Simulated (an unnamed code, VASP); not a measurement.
## Te4Mo3 (R-3): VASP beside the unnamed code

One calculation is typed for both programs; each brings its own data sets. How far apart do they land? The cell is taken from a series of runs on this material, whose earlier steps may have relaxed, scaled, displaced or heated it; both programs get it as it stands.

Main program and level: unnamed code; plane waves, with VASP 6.6.1 beside it; PBE.

### Step 1. The structure

The structure is trigonal, space group R-3 (No. 148). Conventional cell: a = 10.358 Å, b = 10.358 Å, c = 11.947 Å, α = 90.00°, β = 90.00°, γ = 120.00°. Nearest to Te lie 3 Mo at 2.74 Å. Te has 4 Mo at 2.74 to 2.90 Å nearest. Nearest to Mo lie 4 Mo at 2.68 to 2.74 Å and 5 Te at 2.74 to 2.90 Å. Farther neighbours and most contacts between anions are not listed.

### Step 2. VASP: relaxation of cell and atoms, PBE

The relaxed volume is the usual yardstick between codes: in a stiff, nearly cubic crystal its relative difference is about their pressure difference at one cell divided by the bulk modulus.

Lines of VASP's logs that name or quote its potential files are left out.

Contents of INCAR:

```
SYSTEM = Te4Mo3
PREC = Accurate
ENCUT = 500
EDIFF = 1E-07
NELM = 120
ISMEAR = -1
SIGMA = 0.05
LREAL = .FALSE.
ALGO = Normal
GGA = PE
NBANDS = 81
LASPH = .TRUE.
LORBIT = 11
LWAVE = .FALSE.
LCHARG = .FALSE.
ISIF = 3
IBRION = 2
NSW = 80
EDIFFG = -0.005
GGA_COMPAT = .FALSE.
NELMIN = 4
KPAR = 4
```

Contents of POSCAR:

```
Te4Mo3
1.0
    5.1791780000      2.9902000000      3.9823780000
   -5.1791780000      2.9902000000      3.9823780000
    0.0000000000     -5.9804000000      3.9823780000
Te Mo
8 6
Direct
    0.2840926535      0.2840925970      0.2840927028
    0.7159073465      0.7159072900      0.7159073958
    0.8835687050      0.6177226319      0.2379630662
    0.2379630168      0.8835686485      0.6177227378
    0.6177226884      0.2379629603      0.8835687543
    0.1164312950      0.3822772550      0.7620370324
    0.7620369832      0.1164312385      0.3822773608
    0.3822773116      0.7620369266      0.1164313443
    0.9529945248      0.2505763289      0.0811538688
    0.0811538195      0.9529944683      0.2505764347
    0.2505763854      0.0811537630      0.9529945741
    0.0470054752      0.7494235580      0.9188462298
    0.9188461805      0.0470054187      0.7494236638
    0.7494236145      0.9188461240      0.0470055245
```

Contents of KPOINTS:

```
Automatic mesh
0
Gamma
6 6 6
0 0 0
```

Potentials, in the order of the species: Te and Mo_sv (PBE family, release 64).

Launch:

```sh
$ mpirun -np 4 vasp_std
```

Numbers of over 12 decimals in the logs are rounded to 6 here.

The program printed:

```text
[banner, memory and clock lines left out]
running    4 mpi-ranks, on    1 nodes
 distrk:  each k-point on    1 cores,    4 groups
 distr:  one band on    1 cores,    1 groups

 POSCAR found type information on POSCAR TeMo
 POSCAR found :  2 types and      14 ions
 LDA part: xc-table for (Slater+PW92), standard interpolation
 POSCAR, INCAR and KPOINTS ok, starting setup
 FFT: planning ... GRIDC
 FFT: planning ... GRID_SOFT
 FFT: planning ... GRID
 WAVECAR not read
 entering main loop
       N       E                     dE             d eps       ncg     rms          rms(c)
DAV:   1     0.117239231030E+04    0.11724E+04   -0.69627E+04  7728   0.143E+03
DAV:   2    -0.218524337732E+02   -0.11942E+04   -0.11577E+04  7942   0.368E+02
DAV:   3    -0.962170240888E+02   -0.74365E+02   -0.71947E+02  8024   0.768E+01
DAV:   4    -0.989140325034E+02   -0.26970E+01   -0.26667E+01  7992   0.131E+01
DAV:   5    -0.990324501158E+02   -0.11842E+00   -0.11822E+00  9080   0.263E+00    0.366E+01
DAV:   6    -0.948000313524E+02    0.42324E+01   -0.11583E+01  7192   0.129E+01    0.130E+01
DAV:   7    -0.943030348565E+02    0.49700E+00   -0.32720E+00  7672   0.594E+00    0.303E+00
DAV:   8    -0.942951751731E+02    0.78597E-02   -0.26863E-01  7616   0.207E+00    0.278E+00
DAV:   9    -0.942942325335E+02    0.94264E-03   -0.35363E-02  8064   0.618E-01    0.167E+00
DAV:  10    -0.942948016307E+02   -0.56910E-03   -0.99153E-03  7688   0.398E-01    0.466E-01
DAV:  11    -0.942941354337E+02    0.66620E-03   -0.26973E-03  7432   0.220E-01    0.186E-01
DAV:  12    -0.942941661258E+02   -0.30692E-04   -0.20484E-04  8408   0.449E-02    0.984E-02
DAV:  13    -0.942942165934E+02   -0.50468E-04   -0.45843E-05  7464   0.236E-02    0.361E-02
DAV:  14    -0.942942621446E+02   -0.45551E-04   -0.64017E-05  7232   0.226E-02    0.170E-02
DAV:  15    -0.942942639305E+02   -0.17860E-05   -0.44568E-06  8376   0.623E-03    0.119E-02
DAV:  16    -0.942942648522E+02   -0.92169E-06   -0.15860E-06  6328   0.386E-03    0.164E-03
DAV:  17    -0.942942650277E+02   -0.17546E-06   -0.34998E-07  6496   0.153E-03    0.353E-03
DAV:  18    -0.942942650412E+02   -0.13522E-07   -0.27559E-08  4336   0.499E-04
   1 F= -.94294265E+02 E0= -.94269459E+02  d E =-.942943E+02
[... from here on, the cycles between the ionic steps are left out ...]
   2 F= -.94262897E+02 E0= -.94235303E+02  d E =0.313684E-01
  15 F= -.94314255E+02 E0= -.94286889E+02  d E =-.181876E-03
  16 F= -.94314282E+02 E0= -.94286926E+02  d E =-.271039E-04
  17 F= -.94314286E+02 E0= -.94286944E+02  d E =-.318767E-04
  18 F= -.94314289E+02 E0= -.94286942E+02  d E =-.342875E-04
  19 F= -.94314303E+02 E0= -.94286967E+02  d E =-.138137E-04
  20 F= -.94314315E+02 E0= -.94286994E+02  d E =-.264924E-04
  21 F= -.94314325E+02 E0= -.94287032E+02  d E =-.356724E-04
  22 F= -.94314338E+02 E0= -.94287040E+02  d E =-.130956E-04
  23 F= -.94314386E+02 E0= -.94287073E+02  d E =-.609826E-04
 curvature:  -3.09 expect dE=-0.412E-04 dE for cont linesearch -0.852E-12
 trial: gam= 0.12285 g(F)=  0.127E-04 g(S)=  0.618E-06 ort = 0.734E-08 (trialstep = 0.559E+00)
 search vector abs. value=  0.163E-04
 bond charge predicted
       N       E                     dE             d eps       ncg     rms          rms(c)
DAV:   1    -0.943143913190E+02   -0.56760E-05   -0.69580E-04  6482   0.133E-01    0.130E-02
DAV:   2    -0.943143915755E+02   -0.25649E-06   -0.41542E-05  6907   0.286E-02    0.577E-03
DAV:   3    -0.943143913093E+02    0.26611E-06   -0.19399E-06  7559   0.513E-03    0.290E-03
DAV:   4    -0.943143914168E+02   -0.10744E-06   -0.29169E-07  5840   0.161E-03    0.179E-03
DAV:   5    -0.943143915735E+02   -0.15674E-06   -0.62389E-08  4241   0.111E-03    0.124E-03
DAV:   6    -0.943143917900E+02   -0.21644E-06   -0.23455E-08  3949   0.565E-04    0.444E-04
DAV:   7    -0.943143918622E+02   -0.72230E-07   -0.67820E-09  3670   0.271E-04
  24 F= -.94314392E+02 E0= -.94287080E+02  d E =-.631781E-05
 ZBRENT: can't locate minimum, use default step
 trial-energy change:   -0.000006  1 .order   -0.000007   -0.000007   -0.000006
 step:   2.2354(harm=  2.3632)  dis= 0.00049  next Energy=   -94.314401 (dE=-0.157E-04)
 reached required accuracy - stopping structural energy minimisation
```

Parts of OUTCAR (step 2):

```text
ion  position               nearest neighbor table
   1  0.284  0.284  0.284-   9 2.74  11 2.74  10 2.74
   2  0.716  0.716  0.716-  12 2.74  14 2.74  13 2.74
   3  0.884  0.618  0.238-  10 2.74  14 2.79  12 2.80   9 2.90
   4  0.238  0.884  0.618-  11 2.74  12 2.79  13 2.80  10 2.90
   5  0.618  0.238  0.884-   9 2.74  13 2.79  14 2.80  11 2.90
   6  0.116  0.382  0.762-  13 2.74  11 2.79   9 2.80  12 2.90
   7  0.762  0.116  0.382-  14 2.74   9 2.79  10 2.80  13 2.90
   8  0.382  0.762  0.116-  12 2.74  10 2.79  11 2.80  14 2.90
   9  0.953  0.251  0.081-  11 2.68  10 2.68   1 2.74   5 2.74  13 2.74  14 2.74   7 2.79   6 2.80
                             3 2.90
  10  0.081  0.953  0.251-   9 2.68  11 2.68   1 2.74   3 2.74  14 2.74  12 2.74   8 2.79   7 2.80
                             4 2.90
  11  0.251  0.081  0.953-   9 2.68  10 2.68   1 2.74   4 2.74  13 2.74  12 2.74   6 2.79   8 2.80
                             5 2.90
  12  0.047  0.749  0.919-  14 2.68  13 2.68   2 2.74   8 2.74  10 2.74  11 2.74   4 2.79   3 2.80
                             6 2.90
  13  0.919  0.047  0.749-  12 2.68  14 2.68   2 2.74   6 2.74  11 2.74   9 2.74   5 2.79   4 2.80
                             7 2.90
  14  0.749  0.919  0.047-  12 2.68  13 2.68   2 2.74   7 2.74  10 2.74   9 2.74   3 2.79   5 2.80
                             8 2.90

  LATTYP: Found a trigonal (rhomboedric) cell.
 ALAT       =     7.1850202039
 COS(alpha) =    -0.0391917322

 Subroutine GETGRP returns: Found  6 space group operations
 (whereof  6 operations were pure point group operations)

The static configuration has the point symmetry S_6 .

 Found     40 irreducible k-points:

   k-points           NKPTS =     40   k-points in BZ     NKDIM =     40   number of bands    NBANDS=     81

   dimension x,y,z NGX =    54 NGY =   54 NGZ =   54
   dimension x,y,z NGXF=   108 NGYF=  108 NGZF=  108

   ENCUT  =  500.0 eV  36.75 Ry    6.06 a.u.  13.10 13.10 13.10*2*pi/ulx,y,z

   NELECT =     132.0000    total number of electrons

 k-points in reciprocal lattice and weights: Automatic mesh
   0.00000000  0.00000000  0.00000000       0.005
   0.16666667 -0.00000000  0.00000000       0.028
   0.33333333 -0.00000000  0.00000000       0.028
   0.50000000 -0.00000000  0.00000000       0.014
   0.16666667  0.16666667  0.00000000       0.028
   0.33333333  0.16666667  0.00000000       0.028
  -0.33333333  0.00000000 -0.16666667       0.028
   0.50000000  0.16666667  0.00000000       0.028
   0.50000000 -0.00000000 -0.16666667       0.028
[...]
-0.33333333  0.50000000  0.33333333       0.028
   0.50000000  0.50000000  0.50000000       0.005

 average (electrostatic) potential at core
       1 -87.1242       2 -87.1242       3 -87.2193       4 -87.2193       5 -87.2193
       6 -87.2193       7 -87.2193       8 -87.2193       9 -74.2712      10 -74.2713
      11 -74.2712      12 -74.2712      13 -74.2712      14 -74.2712

 E-fermi :   7.0028

 k-point     1 :       0.0000    0.0000    0.0000
  band No.  band energies     occupation
    ...
     62       6.1466      2.00000
     63       6.4210      1.99998
     64       6.7999      1.96604
     65       6.7999      1.96604
     66       6.9035      1.75865
     67       7.5735      0.00002
     68       7.5735      0.00002
     69       8.5968      0.00000
     70       8.5968      0.00000
     71       8.6623      0.00000
    ...

 k-point     2 :       0.1667   -0.0000    0.0000
  band No.  band energies     occupation
    ...
     62       6.1923      2.00000
     63       6.3542      2.00000
     64       6.7870      1.97367
     65       6.8052      1.96230
     66       6.9147      1.70694
     67       7.4304      0.00039
     68       7.5373      0.00005
     69       8.5483      0.00000
     70       8.6145      0.00000
     71       8.6874      0.00000
    ...

 k-point     3 :       0.3333   -0.0000    0.0000
  band No.  band energies     occupation
    ...
     62       6.2612      2.00000
     63       6.3422      2.00000
     64       6.7415      1.98932
     65       6.7921      1.97087
     66       6.9249      1.65228
     67       7.2735      0.00887
     68       7.4355      0.00035
     69       8.4728      0.00000
     70       8.5699      0.00000
     71       8.7639      0.00000
    ...

  Total       -0.0076369     -0.0076369     -0.0065486     -0.0000026      0.0000000     -0.0000000
  in kB       -0.0331442     -0.0331442     -0.0284210     -0.0000113      0.0000000     -0.0000000
  external PRESSURE =      -0.0315698 kB  Pullay stress =       0.0000000 kB

  energy-cutoff  :      500.00
  volume of cell :      369.16
      direct lattice vectors                 reciprocal lattice vectors
     5.168318442  2.983932037  3.989602553     0.096743236  0.055854763  0.083550511
    -5.168320007  2.983929326  3.989602553    -0.096743265  0.055854713  0.083550511
     0.000001565 -5.967861364  3.989602553     0.000000029 -0.111709476  0.083550511

 POSITION                                       TOTAL-FORCE (eV/Angst)
 -----------------------------------------------------------------------------------
      0.00000     -0.00000      3.41299        -0.000000     -0.000000      0.002182
      0.00000     -0.00000      8.55582         0.000000      0.000000     -0.002182
      1.36824      3.03816      6.94713         0.000018     -0.001545     -0.002618
     -3.31524     -0.33415      6.94713         0.001329      0.000788     -0.002618
      1.94700     -2.70401      6.94713        -0.001347      0.000757     -0.002618
     -1.36824     -3.03816      5.02168        -0.000018      0.001545      0.002618
      3.31524      0.33415      5.02168        -0.001329     -0.000788      0.002618
     -1.94700      2.70401      5.02168         0.001347     -0.000757      0.002618
      3.61887      3.11652      5.13519        -0.001326     -0.003132     -0.001563
     -4.50842      1.57577      5.13519         0.003375      0.000417     -0.001563
      0.88955     -4.69229      5.13519        -0.002049      0.002714     -0.001563
     -3.61887     -3.11652      6.83362         0.001326      0.003132      0.001563
      4.50842     -1.57577      6.83362        -0.003375     -0.000417      0.001563
     -0.88955      4.69229      6.83362         0.002049     -0.002714      0.001563
 -----------------------------------------------------------------------------------
    total drift:                               -0.004181      0.006626      0.000414

  FREE ENERGIE OF THE ION-ELECTRON SYSTEM (eV)
  ---------------------------------------------------
  free  energy   TOTEN  =       -94.3143918622 eV

  energy  without entropy=      -94.2597687711  energy(sigma->0) =      -94.28708032

 reached required accuracy - stopping structural energy minimisation

 total charge
# of ion       s       p       d       tot
------------------------------------------
    1        1.389   1.957   0.046   3.392
    2        1.389   1.957   0.046   3.392
    3        1.373   1.978   0.053   3.404
    4        1.373   1.978   0.053   3.404
    5        1.373   1.978   0.053   3.404
    6        1.373   1.978   0.053   3.404
    7        1.373   1.978   0.053   3.404
    8        1.373   1.978   0.053   3.404
    9        2.299   6.156   4.009  12.465
   10        2.299   6.156   4.009  12.465
   11        2.299   6.156   4.009  12.465
   12        2.299   6.156   4.009  12.465
   13        2.299   6.156   4.009  12.465
   14        2.299   6.156   4.009  12.465
--------------------------------------------------
tot         24.812  52.716  24.467 101.995

[... 3 further parts left out ...]
```

CONTCAR:

```
Te4Mo3
   1.00000000000000
     5.1683184417762824    2.9839320372242280    3.9896025531045494
    -5.1683200069265416    2.9839293263046298    3.9896025531045494
     0.0000015651502580   -5.9678613635288604    3.9896025531045494
  Te              Mo
     8     6
Direct
     0.2851570541753506    0.2851569976753512    0.2851571034753564
     0.7148429458246494    0.7148428893246429    0.7148429951246481
     0.8824997053584921    0.6177638150070364    0.2410452175083940
     0.2410451681079790    0.8824996488589947    0.6177639209069486
     0.6177638715074500    0.2410451116078920    0.8824997546585782
     0.1175002946415080    0.3822360718929633    0.7589548810916106
     0.7589548318920211    0.1175002381410065    0.3822361776930561
     0.3822361284925500    0.7589547752921074    0.1175003439414192
     0.9532210467432463    0.2530188285476910    0.0809036463110581
     0.0809035970108369    0.9532209902427045    0.2530189343484543
     0.2530188850479130    0.0809035405116028    0.9532210960424868
     0.0467789532567537    0.7469810583523084    0.9190964522889467
     0.9190964029891632    0.0467788967572971    0.7469811641515485
     0.7469811148520925    0.9190963464883987    0.0467790025575176
```

This run has no spin polarisation, so a moment on Mo, if there is one, isn't seen. The run keeps the 6 symmetry operations of its start, so it cannot find a distortion of lower symmetry.

[end of part 1 of 2]

[Lines on the potential files, build, host, timing and source positions are cut from VASP's logs without a mark.]

[Logs are printed without paths, hosts, clocks, repeated set-up lines and the standing remarks that a program may print on its own settings, such as how far it seeks lower states.]

[Hosts, paths, dates, database ids (printed as entryN), source tags and the programs' standing remarks are cut or masked in the printed files.]

[VASP runs that did not converge can be left out without a line of their own.]
